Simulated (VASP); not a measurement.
# Ti3Nb (Pm-3m) in VASP: single point with PBEsol

Aim: the single point of Ti3Nb with PBEsol.

Program: VASP 6.6.1. These are calculated values, not measurements. Logs are shortened: lines on timing, memory, paths and dates and some standing lists are left out, and cuts for length are marked.

### Step 1. The cell of the first run

It takes space group Pm-3m (No. 221, cubic). Conventional cell: a = 4.133 Å, b = 4.133 Å, c = 4.133 Å, α = 90.00°, β = 90.00°, γ = 90.00°. Within 3.8 Å of Ti (site symmetry 4/mmm) lie 8 Ti at 2.92 Å and 4 Nb at 2.92 Å. Within 3.8 Å of Nb (site symmetry m-3m) lie 12 Ti at 2.92 Å.

### Step 2. Single point, PBEsol

INCAR reads:

```
SYSTEM = Ti3Nb
PREC = Accurate
ENCUT = 590
EDIFF = 1E-6
ISMEAR = 0
SIGMA = 0.1
LREAL = .False.
LASPH = .True.
NELM = 300
ALGO = All
ISIF = 2
LWAVE = .False.
LCHARG = .False.
GGA = PS
NBANDS = 32
GGA_COMPAT = .False.
ISEARCH = 1
KPAR = 4
```

KPOINTS reads:

```
regular mesh
0
Gamma
  10 10 10
  0 0 0
```

POSCAR reads:

```
Ti3Nb
1.0
    4.1334330000      0.0000000000      0.0000000000
    0.0000000000      4.1334330000      0.0000000000
    0.0000000000      0.0000000000      4.1334330000
Ti Nb
3 1
Direct
    0.0000000000      0.5000000000      0.5000000000
    0.5000000000      0.0000000000      0.5000000000
    0.5000000000      0.5000000000      0.0000000000
    0.0000000000      0.0000000000      0.0000000000
```

Potentials or basis: VASP PAW PBE potentials, release 64 (Ti_sv, Nb_sv).

On the command line:

```bash
$ cat potpaw_PBE.64/Ti_sv/POTCAR potpaw_PBE.64/Nb_sv/POTCAR > POTCAR
$ mpirun -np 4 vasp_std > vasp.out
```

OUTCAR:

```text
SYSTEM = Ti3Nb
   PREC = Accurate
   ENCUT = 590
   EDIFF = 1E-6
   ISMEAR = 0
   LREAL = .False.
   LASPH = .True.
   NELM = 300
   ISIF = 2
   GGA = PS

 ion  position               nearest neighbor table
   1  0.000  0.500  0.500-   4 2.92   4 2.92   4 2.92   4 2.92
   2  0.500  0.000  0.500-   4 2.92   4 2.92   4 2.92   4 2.92
   3  0.500  0.500  0.000-   4 2.92   4 2.92   4 2.92   4 2.92
   4  0.000  0.000  0.000-   1 2.92   2 2.92   3 2.92   1 2.92   2 2.92   1 2.92   3 2.92   1 2.92
                             2 2.92   3 2.92   2 2.92   3 2.92

  LATTYP: Found a simple cubic cell.
 ALAT       =     4.1334330000

  Lattice vectors:

 A1 = (   4.1334330000,   0.0000000000,   0.0000000000)
 A2 = (   0.0000000000,   4.1334330000,   0.0000000000)
 A3 = (   0.0000000000,   0.0000000000,   4.1334330000)

Analysis of symmetry for initial positions (statically):
=====================================================================
 Subroutine PRICEL returns:
 Original cell was already a primitive cell.

 Routine SETGRP: Setting up the symmetry group for a
 simple cubic supercell.

 Subroutine GETGRP returns: Found 48 space group operations
 (whereof 48 operations were pure point group operations)
 out of a pool of 48 trial point group operations.

The static configuration has the point symmetry O_h .

Analysis of symmetry for dynamics (positions and initial velocities):
=====================================================================
 Subroutine PRICEL returns:
 Original cell was already a primitive cell.

 Routine SETGRP: Setting up the symmetry group for a
 simple cubic supercell.

 Subroutine GETGRP returns: Found 48 space group operations
 (whereof 48 operations were pure point group operations)
 out of a pool of 48 trial point group operations.

The dynamic configuration has the point symmetry O_h .

 Subroutine INISYM returns: Found 48 space group operations
 (whereof 48 operations are pure point group operations),
 and found     1 'primitive' translations

----------------------------------------------------------------------------------------

                                     Primitive cell

  volume of cell :      70.6208

  direct lattice vectors                    reciprocal lattice vectors
     4.133433000  0.000000000  0.000000000     0.241929650  0.000000000  0.000000000
     0.000000000  4.133433000  0.000000000     0.000000000  0.241929650  0.000000000
     0.000000000  0.000000000  4.133433000     0.000000000  0.000000000  0.241929650

  length of vectors
     4.133433000  4.133433000  4.133433000     0.241929650  0.241929650  0.241929650

  position of ions in fractional coordinates (direct lattice)
     0.000000000  0.500000000  0.500000000
     0.500000000  0.000000000  0.500000000
     0.500000000  0.500000000  0.000000000
     0.000000000  0.000000000  0.000000000

  ion indices of the primitive-cell ions
   primitive index   ion index
                 1           1
                 2           2
                 3           3
                 4           4

----------------------------------------------------------------------------------------

 KPOINTS: regular mesh

Automatic generation of k-mesh.
 Grid dimensions read from file:
 generate k-points for:   10   10   10

 Generating k-lattice:

  Cartesian coordinates                     Fractional coordinates (reciprocal lattice)
     0.024192965  0.000000000  0.000000000     0.100000000  0.000000000  0.000000000
     0.000000000  0.024192965  0.000000000     0.000000000  0.100000000  0.000000000
     0.000000000  0.000000000  0.024192965     0.000000000  0.000000000  0.100000000

  Length of vectors
     0.024192965  0.024192965  0.024192965

  Shift w.r.t. Gamma in fractional coordinates (k-lattice)
     0.000000000  0.000000000  0.000000000

 Subroutine IBZKPT returns following result:
 ===========================================

 Found     56 irreducible k-points:

 Following reciprocal coordinates:
            Coordinates               Weight
  0.000000  0.000000  0.000000      1.000000
  0.100000  0.000000  0.000000      6.000000
  0.200000  0.000000  0.000000      6.000000
  0.300000  0.000000  0.000000      6.000000
  0.400000  0.000000  0.000000      6.000000
  0.500000  0.000000  0.000000      3.000000
[... 16 lines left out ...]
  0.200000  0.100000  0.100000     24.000000
  0.300000  0.100000  0.100000     24.000000
 [... further k-points ...]
   k-points           NKPTS =     56   k-points in BZ     NKDIM =     56   number of bands    NBANDS=     32
   number of dos      NEDOS =    301   number of ions     NIONS =      4
   total plane-waves  NPLWV =  46656
   dimension x,y,z NGX =    36 NGY =   36 NGZ =   36
   dimension x,y,z NGXF=    72 NGYF=   72 NGZF=   72
   ions per type =               3   1
   NGX,Y,Z   is equivalent  to a cutoff of  14.48, 14.48, 14.48 a.u.
   NGXF,Y,Z  is equivalent  to a cutoff of  28.96, 28.96, 28.96 a.u.
 SYSTEM =  Ti3Nb
   PREC   = accura    normal or accurate (medium, high low for compatibility)
   ISTART =      0    job   : 0-new  1-cont  2-samecut
   ICHARG =      2    charge: 1-file 2-atom 10-const
   ISPIN  =      1    spin polarized calculation?
   LNONCOLLINEAR =      F non collinear calculations
   LSORBIT =      F    spin-orbit coupling
   LASPH  =      T    aspherical Exc in radial PAW
   ENCUT  =  590.0 eV  43.36 Ry    6.59 a.u.   8.19  8.19  8.19*2*pi/ulx,y,z
   NELM   =    300;   NELMIN=  2; NELMDL= -5     # of ELM steps
   EDIFF  = 0.1E-05   stopping-criterion for ELM
   LREAL  =      F    real-space projection
   EDIFFG = 0.1E-04   stopping-criterion for IOM
   NSW    =      0    number of steps for IOM
   IBRION =     -1    ionic relax: 0-MD 1-quasi-New 2-CG
   NFREE  =      0    steps in history (QN), initial steepest desc. (CG)
   ISIF   =      2    stress and relaxation
   ISYM   =      2    0-nonsym 1-usesym 2-fastsym
   POTIM  = 0.5000    time-step for ionic-motion
   TEBEG  =    0.0;   TEEND  =   0.0 temperature during run
   PSTRESS=    0.0 pullay stress
   NELECT =      49.0000    total number of electrons
   NUPDOWN=      -1.0000    fix difference up-down
   EMIN   =  10.00;   EMAX   =-10.00  energy-range for DOS
   EFERMI =   0.00;   METHOD = LEGACY
   ISMEAR =     0;   SIGMA  =   0.10  broadening in eV -4-tet -1-fermi 0-gaus
   EFERMI_NEDOS =   21; number of points for ismear=-14 and -15
   IALGO  =     58    algorithm
   IMIX   =      4    mixing-type and parameters
     AMIX     =   0.40;   BMIX     =  1.00
     AMIX_MAG =   1.60;   BMIX_MAG =  1.00
  volume/ion in A,a.u.               =      17.66       119.14
  Fermi-wavevector in a.u.,A,eV,Ry     =   1.449314  2.738807 28.579206  2.100512
  Thomas-Fermi vector in A             =   2.567055
   LORBIT       =      0    0 simple, 1 ext, 2 COOP (PROOUT), +10 PAW based schemes
   GGA     = PS    functional components
   LHFCALC =     F    Hartree Fock is set to
   AEXX    =    0.0000 exact exchange contribution
   IVDW    =     0    specifies the selected vdW correction
   LEPSILON=     F    determine dielectric tensor
   LRPA    =     F    only Hartree local field effects (RPA)
 non-spin polarized calculation
 Gauss-broadening in eV      SIGMA  =   0.10
  energy-cutoff  :      590.00
  volume of cell :       70.62
 maximum number of plane-waves:      2325
 NGX is ok and might be reduce to    36
   NGX = 17   NGY = 17   NGZ = 17

 number of electron      49.0000006 magnetization

 Free energy of the ion-electron system (eV)
  ---------------------------------------------------
  ext. energy  EPLUGINS =         0.00000000
  ---------------------------------------------------
  free energy    TOTEN  =       -35.57648625 eV

  energy without entropy =      -35.53836056  energy(sigma->0) =      -35.55742341

 E-fermi :   8.8821     XC(G=0): -11.8643

 val. band max:        8.8731740367   @ k =   0.5000   0.5000   0.1000
 cond. band min:       8.8898499094   @ k =   0.5000   0.4000   0.3000
 fundamental gap:      0.0166758727
 Fermi energy:         8.8820698146

 k-point     1 :       0.0000    0.0000    0.0000
  band No.  band energies     occupation
      1     -47.6591      2.00000
      2     -47.5390      2.00000
      3     -47.5390      2.00000
      4     -45.4588      2.00000
      5     -24.1875      2.00000
      6     -24.1875      2.00000
[... 24 lines left out ...]
     31      11.8696      0.00000
     32      12.3022      0.00000

 k-point     2 :       0.1000    0.0000    0.0000
  band No.  band energies     occupation
      1     -47.6564      2.00000
      2     -47.5415      2.00000
      3     -47.5389      2.00000
      4     -45.4591      2.00000
      5     -24.1801      2.00000
      6     -24.1801      2.00000
[... 24 lines left out ...]
     31      11.5677      0.00000
     32      12.2114      0.00000

 k-point     3 :       0.2000    0.0000    0.0000
  band No.  band energies     occupation
      1     -47.6485      2.00000
      2     -47.5488      2.00000
      3     -47.5389      2.00000
      4     -45.4598      2.00000
      5     -24.1591      2.00000
      6     -24.1591      2.00000
[... 24 lines left out ...]
     31      11.4319      0.00000
     32      11.9986      0.00000

 k-point     4 :       0.3000    0.0000    0.0000
  band No.  band energies     occupation
      1     -47.6367      2.00000
      2     -47.5598      2.00000
      3     -47.5388      2.00000
      4     -45.4606      2.00000
      5     -24.1285      2.00000
      6     -24.1285      2.00000
[... 24 lines left out ...]
     31      11.4339      0.00000
     32      11.7984      0.00000

 k-point     5 :       0.4000    0.0000    0.0000
  band No.  band energies     occupation
      1     -47.6237      2.00000
      2     -47.5722      2.00000
      3     -47.5387      2.00000
      4     -45.4613      2.00000
      5     -24.0962      2.00000
      6     -24.0962      2.00000
[... 584 lines left out ...]
     31      10.4517      0.00000
     32      10.4661      0.00000

 k-point    22 :       0.1000    0.1000    0.1000
  band No.  band energies     occupation
      1     -47.6510      2.00000
      2     -47.5426      2.00000
      3     -47.5426      2.00000
      4     -45.4596      2.00000
      5     -24.1820      2.00000
      6     -24.1536      2.00000
[... 24 lines left out ...]
     31      11.2775      0.00000
     32      11.9944      0.00000

 k-point    23 :       0.2000    0.1000    0.1000
  band No.  band energies     occupation
      1     -47.6435      2.00000
      2     -47.5496      2.00000
      3     -47.5425      2.00000
      4     -45.4601      2.00000
      5     -24.1719      2.00000
      6     -24.1347      2.00000
[... 24 lines left out ...]
     31      11.3658      0.00000
     32      11.8255      0.00000

 k-point    24 :       0.3000    0.1000    0.1000
  band No.  band energies     occupation
      1     -47.6323      2.00000
      2     -47.5601      2.00000
      3     -47.5424      2.00000
      4     -45.4609      2.00000
      5     -24.1489      2.00000
      6     -24.1060      2.00000
[... 24 lines left out ...]
     31      11.3837      0.00000
     32      11.5710      0.00000

 [... further k-points ...]

------------------------ aborting loop because EDIFF is reached ----------------------------------------

  FORCE on cell =-STRESS in cart. coord.  units (eV):
  Direction    XX          YY          ZZ          XY          YZ          ZX
  --------------------------------------------------------------------------------------
  -------------------------------------------------------------------------------------
  Total       -2.3057143     -2.3057143     -2.3057143     -0.0000000      0.0000000     -0.0000000
  in kB      -52.3098364    -52.3098364    -52.3098364     -0.0000000      0.0000000     -0.0000000
  external PRESSURE =     -52.3098364 kB  Pullay stress =       0.0000000 kB

 VOLUME and BASIS-vectors are now :
 -----------------------------------------------------------------------------
  energy-cutoff  :      590.00
  volume of cell :       70.62
      direct lattice vectors                 reciprocal lattice vectors
     4.133433000  0.000000000  0.000000000     0.241929650  0.000000000  0.000000000
     0.000000000  4.133433000  0.000000000     0.000000000  0.241929650  0.000000000
     0.000000000  0.000000000  4.133433000     0.000000000  0.000000000  0.241929650

 POSITION                                       TOTAL-FORCE (eV/Angst)
 -----------------------------------------------------------------------------------
      0.00000      2.06672      2.06672         0.000000      0.000000      0.000000
      2.06672      0.00000      2.06672         0.000000      0.000000      0.000000
      2.06672      2.06672      0.00000         0.000000      0.000000      0.000000
      0.00000      0.00000      0.00000         0.000000      0.000000      0.000000
 -----------------------------------------------------------------------------------
    total drift:                                0.000000      0.000000      0.000000

  FREE ENERGIE OF THE ION-ELECTRON SYSTEM (eV)
  ---------------------------------------------------
  free  energy   TOTEN  =       -35.5764862508 eV

  energy  without entropy=      -35.5383595973  energy(sigma->0) =      -35.55742292
```

Run time: 70 s. Hardware: 4 MPI ranks of Intel Xeon 6975P-C (Granite Rapids), shared host; peak memory 0.41 GiB.

What came out:

```
Free energy            : -35.5765 eV
Pressure               : -5.2 GPa
Band gap on the k mesh : zero (an odd number of electrons rules out a gap without spin polarisation)
```

Caveat: the cell stands under tension; the PAW data sets were made with another functional, which shifts forces and pressure a little.
